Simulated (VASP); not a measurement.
# HfRh3 (Pm-3m) in VASP: notebook

HfRh3 is run at these levels: r2SCAN; tasks: single point.

Everything below comes from runs of VASP 6.6.1. Logs are shortened: lines on timing, memory, paths and dates and some standing lists are left out, and cuts for length are marked.

### 1 The cell of the first run

Symmetry: Pm-3m, No. 221, cubic system. Conventional cell: a = 3.943 Å, b = 3.943 Å, c = 3.943 Å, α = 90.00°, β = 90.00°, γ = 90.00°. Hf (site symmetry m-3m) has 12 Rh at 2.79 Å within 3.7 Å. Within 3.7 Å of Rh (site symmetry 4/mmm) lie 4 Hf at 2.79 Å and 8 Rh at 2.79 Å.

### 2 Single point, r2SCAN

File POSCAR:

```
HfRh3
1.0
    3.9433237799      0.0000000000      0.0000000000
    0.0000000000      3.9433237799      0.0000000000
    0.0000000000      0.0000000000      3.9433237799
Hf Rh
1 3
Direct
    0.0000000000      0.0000000000      0.0000000000
    0.0000000000      0.5000000000      0.5000000000
    0.5000000000      0.0000000000      0.5000000000
    0.5000000000      0.5000000000      0.0000000000
```

File INCAR.step1:

```
SYSTEM = HfRh3
ALGO     = Normal         ! electronic algorithm
EDIFF    = 1E-4           ! SCF threshold, eV
ENCUT    = 520            ! plane-wave cutoff, eV
GGA      = PE             ! functional
ISMEAR   = -1             ! smearing method
LASPH    = .TRUE.         ! aspherical terms in the spheres
LCHARG   = .FALSE.        ! write CHGCAR
LREAL    = .FALSE.        ! projectors in reciprocal space
LWAVE    = .TRUE.         ! write WAVECAR
NBANDS   = 36             ! bands
NELM     = 60             ! most SCF steps
PREC     = Accurate       ! precision mode
SIGMA    = 0.05           ! smearing width, eV
```

File INCAR.step2:

```
SYSTEM = HfRh3
ALGO     = Normal         ! electronic algorithm
EDIFF    = 1E-7           ! SCF threshold, eV
ENCUT    = 520            ! plane-wave cutoff, eV
ISIF     = 2              ! what is computed and relaxed
ISMEAR   = -1             ! smearing method
ISTART   = 1            
LASPH    = .TRUE.         ! aspherical terms in the spheres
LCHARG   = .FALSE.        ! write CHGCAR
LMIXTAU  = .TRUE.       
LREAL    = .FALSE.        ! projectors in reciprocal space
LWAVE    = .FALSE.        ! write WAVECAR
METAGGA  = R2SCAN         ! meta-GGA
NBANDS   = 36             ! bands
NELM     = 60             ! most SCF steps
PREC     = Accurate       ! precision mode
SIGMA    = 0.05           ! smearing width, eV
```

File KPOINTS:

```
k-points
0
G
  6 6 6
  0 0 0
```

Potentials or basis: VASP PAW PBE potentials, release 64 (Hf_pv, Rh_pv).

Started as:

```
cat potpaw_PBE.64/Hf_pv/POTCAR potpaw_PBE.64/Rh_pv/POTCAR > POTCAR
cp INCAR.step1 INCAR
mpirun -np 1 vasp_std > vasp.out
cp INCAR.step2 INCAR
mpirun -np 1 vasp_std > vasp.out
```

OUTCAR:

```text
SYSTEM = HfRh3
   EDIFF = 1E-7
   ENCUT = 520
   ISIF = 2
   ISMEAR = -1
   ISTART = 1
   LASPH = .TRUE.
   LREAL = .FALSE.
   METAGGA = R2SCAN
   NELM = 60
   PREC = Accurate

 ion  position               nearest neighbor table
   1  0.000  0.000  0.000-   2 2.79   3 2.79   4 2.79   2 2.79   3 2.79   2 2.79   4 2.79   2 2.79
                             3 2.79   4 2.79   3 2.79   4 2.79
   2  0.000  0.500  0.500-   1 2.79   3 2.79   4 2.79   1 2.79   4 2.79   1 2.79   3 2.79   1 2.79
                             3 2.79   4 2.79   4 2.79   3 2.79
   3  0.500  0.000  0.500-   1 2.79   2 2.79   4 2.79   1 2.79   4 2.79   2 2.79   4 2.79   4 2.79
                             1 2.79   2 2.79   1 2.79   2 2.79
   4  0.500  0.500  0.000-   1 2.79   2 2.79   3 2.79   2 2.79   3 2.79   1 2.79   3 2.79   3 2.79
                             1 2.79   2 2.79   2 2.79   1 2.79

  LATTYP: Found a simple cubic cell.
 ALAT       =     3.9433237799

  Lattice vectors:

 A1 = (   3.9433237799,   0.0000000000,   0.0000000000)
 A2 = (   0.0000000000,   3.9433237799,   0.0000000000)
 A3 = (   0.0000000000,   0.0000000000,   3.9433237799)

Analysis of symmetry for initial positions (statically):
=====================================================================
 Subroutine PRICEL returns:
 Original cell was already a primitive cell.

 Routine SETGRP: Setting up the symmetry group for a
 simple cubic supercell.

 Subroutine GETGRP returns: Found 48 space group operations
 (whereof 48 operations were pure point group operations)
 out of a pool of 48 trial point group operations.

The static configuration has the point symmetry O_h .

Analysis of symmetry for dynamics (positions and initial velocities):
=====================================================================
 Subroutine PRICEL returns:
 Original cell was already a primitive cell.

 Routine SETGRP: Setting up the symmetry group for a
 simple cubic supercell.

 Subroutine GETGRP returns: Found 48 space group operations
 (whereof 48 operations were pure point group operations)
 out of a pool of 48 trial point group operations.

The dynamic configuration has the point symmetry O_h .

 Subroutine INISYM returns: Found 48 space group operations
 (whereof 48 operations are pure point group operations),
 and found     1 'primitive' translations

----------------------------------------------------------------------------------------

                                     Primitive cell

  volume of cell :      61.3179

  direct lattice vectors                    reciprocal lattice vectors
     3.943323780  0.000000000  0.000000000     0.253593176  0.000000000  0.000000000
     0.000000000  3.943323780  0.000000000     0.000000000  0.253593176  0.000000000
     0.000000000  0.000000000  3.943323780     0.000000000  0.000000000  0.253593176

  length of vectors
     3.943323780  3.943323780  3.943323780     0.253593176  0.253593176  0.253593176

  position of ions in fractional coordinates (direct lattice)
     0.000000000  0.000000000  0.000000000
     0.000000000  0.500000000  0.500000000
     0.500000000  0.000000000  0.500000000
     0.500000000  0.500000000  0.000000000

  ion indices of the primitive-cell ions
   primitive index   ion index
                 1           1
                 2           2
                 3           3
                 4           4

----------------------------------------------------------------------------------------

 KPOINTS: k-points

Automatic generation of k-mesh.
 Grid dimensions read from file:
 generate k-points for:    6    6    6

 Generating k-lattice:

  Cartesian coordinates                     Fractional coordinates (reciprocal lattice)
     0.042265529  0.000000000  0.000000000     0.166666667  0.000000000  0.000000000
     0.000000000  0.042265529  0.000000000     0.000000000  0.166666667  0.000000000
     0.000000000  0.000000000  0.042265529     0.000000000  0.000000000  0.166666667

  Length of vectors
     0.042265529  0.042265529  0.042265529

  Shift w.r.t. Gamma in fractional coordinates (k-lattice)
     0.000000000  0.000000000  0.000000000

 Subroutine IBZKPT returns following result:
 ===========================================

 Found     20 irreducible k-points:

 Following reciprocal coordinates:
            Coordinates               Weight
  0.000000  0.000000  0.000000      1.000000
  0.166667  0.000000  0.000000      6.000000
  0.333333  0.000000  0.000000      6.000000
  0.500000  0.000000  0.000000      3.000000
  0.166667  0.166667  0.000000     12.000000
  0.333333  0.166667  0.000000     24.000000
[... 12 lines left out ...]
  0.500000  0.500000  0.333333      6.000000
  0.500000  0.500000  0.500000      1.000000
   k-points           NKPTS =     20   k-points in BZ     NKDIM =     20   number of bands    NBANDS=     36
   number of dos      NEDOS =    301   number of ions     NIONS =      4
   total plane-waves  NPLWV =  27000
   dimension x,y,z NGX =    30 NGY =   30 NGZ =   30
   dimension x,y,z NGXF=    60 NGYF=   60 NGZF=   60
   ions per type =               1   3
   NGX,Y,Z   is equivalent  to a cutoff of  12.65, 12.65, 12.65 a.u.
   NGXF,Y,Z  is equivalent  to a cutoff of  25.30, 25.30, 25.30 a.u.
 SYSTEM =  HfRh3
   PREC   = accura    normal or accurate (medium, high low for compatibility)
   ISTART =      1    job   : 0-new  1-cont  2-samecut
   ICHARG =      0    charge: 1-file 2-atom 10-const
   ISPIN  =      1    spin polarized calculation?
   LNONCOLLINEAR =      F non collinear calculations
   LSORBIT =      F    spin-orbit coupling
   LASPH  =      T    aspherical Exc in radial PAW
   ENCUT  =  520.0 eV  38.22 Ry    6.18 a.u.   7.33  7.33  7.33*2*pi/ulx,y,z
   NELM   =     60;   NELMIN=  2; NELMDL=  0     # of ELM steps
   EDIFF  = 0.1E-06   stopping-criterion for ELM
   LREAL  =      F    real-space projection
   EDIFFG = 0.1E-05   stopping-criterion for IOM
   NSW    =      0    number of steps for IOM
   IBRION =     -1    ionic relax: 0-MD 1-quasi-New 2-CG
   NFREE  =      0    steps in history (QN), initial steepest desc. (CG)
   ISIF   =      2    stress and relaxation
   ISYM   =      2    0-nonsym 1-usesym 2-fastsym
   POTIM  = 0.5000    time-step for ionic-motion
   TEBEG  =    0.0;   TEEND  =   0.0 temperature during run
   PSTRESS=    0.0 pullay stress
   NELECT =      55.0000    total number of electrons
   NUPDOWN=      -1.0000    fix difference up-down
   EMIN   =  10.00;   EMAX   =-10.00  energy-range for DOS
   EFERMI =   0.00;   METHOD = LEGACY
   ISMEAR =    -1;   SIGMA  =   0.05  broadening in eV -4-tet -1-fermi 0-gaus
   EFERMI_NEDOS =   21; number of points for ismear=-14 and -15
   IALGO  =     38    algorithm
   IMIX   =      4    mixing-type and parameters
     AMIX     =   0.40;   BMIX     =  1.00
     AMIX_MAG =   1.60;   BMIX_MAG =  1.00
  volume/ion in A,a.u.               =      15.33       103.45
  Fermi-wavevector in a.u.,A,eV,Ry     =   1.578822  2.983542 33.914974  2.492680
  Thomas-Fermi vector in A             =   2.679295
   LORBIT       =      0    0 simple, 1 ext, 2 COOP (PROOUT), +10 PAW based schemes
   METAGGA = R2SCAN    functional components
   LHFCALC =     F    Hartree Fock is set to
   AEXX    =    0.0000 exact exchange contribution
   IVDW    =     0    specifies the selected vdW correction
   LEPSILON=     F    determine dielectric tensor
   LRPA    =     F    only Hartree local field effects (RPA)
 non-spin polarized calculation
  energy-cutoff  :      520.00
  volume of cell :       61.32
 maximum number of plane-waves:      1671
 NGX is ok and might be reduce to    30
   NGX = 15   NGY = 15   NGZ = 15

 number of electron      54.9999960 magnetization

 Free energy of the ion-electron system (eV)
  ---------------------------------------------------
  ext. energy  EPLUGINS =         0.00000000
  ---------------------------------------------------
  free energy    TOTEN  =      -120.75223885 eV

  energy without entropy =     -120.72041367  energy(sigma->0) =     -120.73632626

 E-fermi :   9.2594     XC(G=0): -14.3998

 val. band max:        9.2545810007   @ k =   0.5000   0.3333   0.3333
 cond. band min:       9.2992307995   @ k =   0.3333   0.1667   0.1667
 fundamental gap:      0.0446497987
 Fermi energy:         9.2594217898

 k-point     1 :       0.0000    0.0000    0.0000
  band No.  band energies     occupation
      1     -38.4496      2.00000
      2     -38.4496      2.00000
      3     -38.4496      2.00000
      4     -38.2383      2.00000
      5     -38.2383      2.00000
      6     -38.2383      2.00000
[... 28 lines left out ...]
     35      15.3191      0.00000
     36      15.3191      0.00000

 k-point     2 :       0.1667    0.0000    0.0000
  band No.  band energies     occupation
      1     -38.4351      2.00000
      2     -38.4351      2.00000
      3     -38.4262      2.00000
      4     -38.2429      2.00000
      5     -38.2429      2.00000
      6     -38.2398      2.00000
[... 28 lines left out ...]
     35      16.0484      0.00000
     36      16.0484      0.00000

 k-point     3 :       0.3333    0.0000    0.0000
  band No.  band energies     occupation
      1     -38.3999      2.00000
      2     -38.3999      2.00000
      3     -38.3634      2.00000
      4     -38.2578      2.00000
      5     -38.2578      2.00000
      6     -38.2427      2.00000
[... 28 lines left out ...]
     35      17.8898      0.00000
     36      17.8898      0.00000

 k-point     4 :       0.5000    0.0000    0.0000
  band No.  band energies     occupation
      1     -38.3759      2.00000
      2     -38.3759      2.00000
      3     -38.3041      2.00000
      4     -38.2715      2.00000
      5     -38.2715      2.00000
      6     -38.2441      2.00000
[... 28 lines left out ...]
     35      19.4300      0.00000
     36      19.4300      0.00000

 k-point     5 :       0.1667    0.1667    0.0000
  band No.  band energies     occupation
      1     -38.4400      2.00000
      2     -38.4204      2.00000
      3     -38.3905      2.00000
      4     -38.2677      2.00000
      5     -38.2462      2.00000
      6     -38.2202      2.00000
[... 499 lines left out ...]
 k-point    18 :       0.5000    0.3333    0.3333
  band No.  band energies     occupation
      1     -38.4845      2.00000
      2     -38.4207      2.00000
      3     -38.4157      2.00000
      4     -38.3929      2.00000
      5     -38.1661      2.00000
      6     -38.1351      2.00000
[... 28 lines left out ...]
     35      14.8821      0.00000
     36      15.8668      0.00000

 k-point    19 :       0.5000    0.5000    0.3333
  band No.  band energies     occupation
      1     -38.5026      2.00000
      2     -38.4407      2.00000
      3     -38.4196      2.00000
      4     -38.4196      2.00000
      5     -38.1309      2.00000
      6     -38.1309      2.00000
[... 28 lines left out ...]
     35      14.2275      0.00000
     36      15.2719      0.00000

 k-point    20 :       0.5000    0.5000    0.5000
  band No.  band energies     occupation
      1     -38.5300      2.00000
      2     -38.4425      2.00000
      3     -38.4425      2.00000
      4     -38.4425      2.00000
      5     -38.1092      2.00000
      6     -38.1092      2.00000
[... 28 lines left out ...]
     35      14.6337      0.00000
     36      14.6337      0.00000

------------------------ aborting loop because EDIFF is reached ----------------------------------------

  FORCE on cell =-STRESS in cart. coord.  units (eV):
  Direction    XX          YY          ZZ          XY          YZ          ZX
  --------------------------------------------------------------------------------------
  -------------------------------------------------------------------------------------
  Total       -1.9694017     -1.9694017     -1.9694017      0.0000000     -0.0000000     -0.0000000
  in kB      -51.4585552    -51.4585552    -51.4585552      0.0000000     -0.0000000     -0.0000000
  external PRESSURE =     -51.4585552 kB  Pullay stress =       0.0000000 kB

 VOLUME and BASIS-vectors are now :
 -----------------------------------------------------------------------------
  energy-cutoff  :      520.00
  volume of cell :       61.32
      direct lattice vectors                 reciprocal lattice vectors
     3.943323780  0.000000000  0.000000000     0.253593176  0.000000000  0.000000000
     0.000000000  3.943323780  0.000000000     0.000000000  0.253593176  0.000000000
     0.000000000  0.000000000  3.943323780     0.000000000  0.000000000  0.253593176

 POSITION                                       TOTAL-FORCE (eV/Angst)
 -----------------------------------------------------------------------------------
      0.00000      0.00000      0.00000         0.000000      0.000000      0.000000
      0.00000      1.97166      1.97166         0.000000      0.000000      0.000000
      1.97166      0.00000      1.97166         0.000000      0.000000      0.000000
      1.97166      1.97166      0.00000         0.000000      0.000000      0.000000
 -----------------------------------------------------------------------------------
    total drift:                                0.000000      0.000000     -0.000000

  FREE ENERGIE OF THE ION-ELECTRON SYSTEM (eV)
  ---------------------------------------------------
  free  energy   TOTEN  =      -120.7522388479 eV

  energy  without entropy=     -120.7204136709  energy(sigma->0) =     -120.73632626
```

Wall time 86 s (1 thread of Intel Xeon 6975P-C (Granite Rapids), shared host); peak memory 0.19 GiB.

Results:

```
Free energy            : -120.7522 eV
Pressure               : -5.1 GPa
Band gap on the k mesh : zero (an odd number of electrons rules out a gap without spin polarisation)
```

Caveat: the cell stands under tension; the PAW data sets were made with another functional, which shifts forces and pressure a little; spin-orbit coupling is left out, which moves the levels of the heavy elements.

(Continued in part 2 of 2.)

The gap in the log of VASP goes by the Fermi energy; the results here count the filled bands.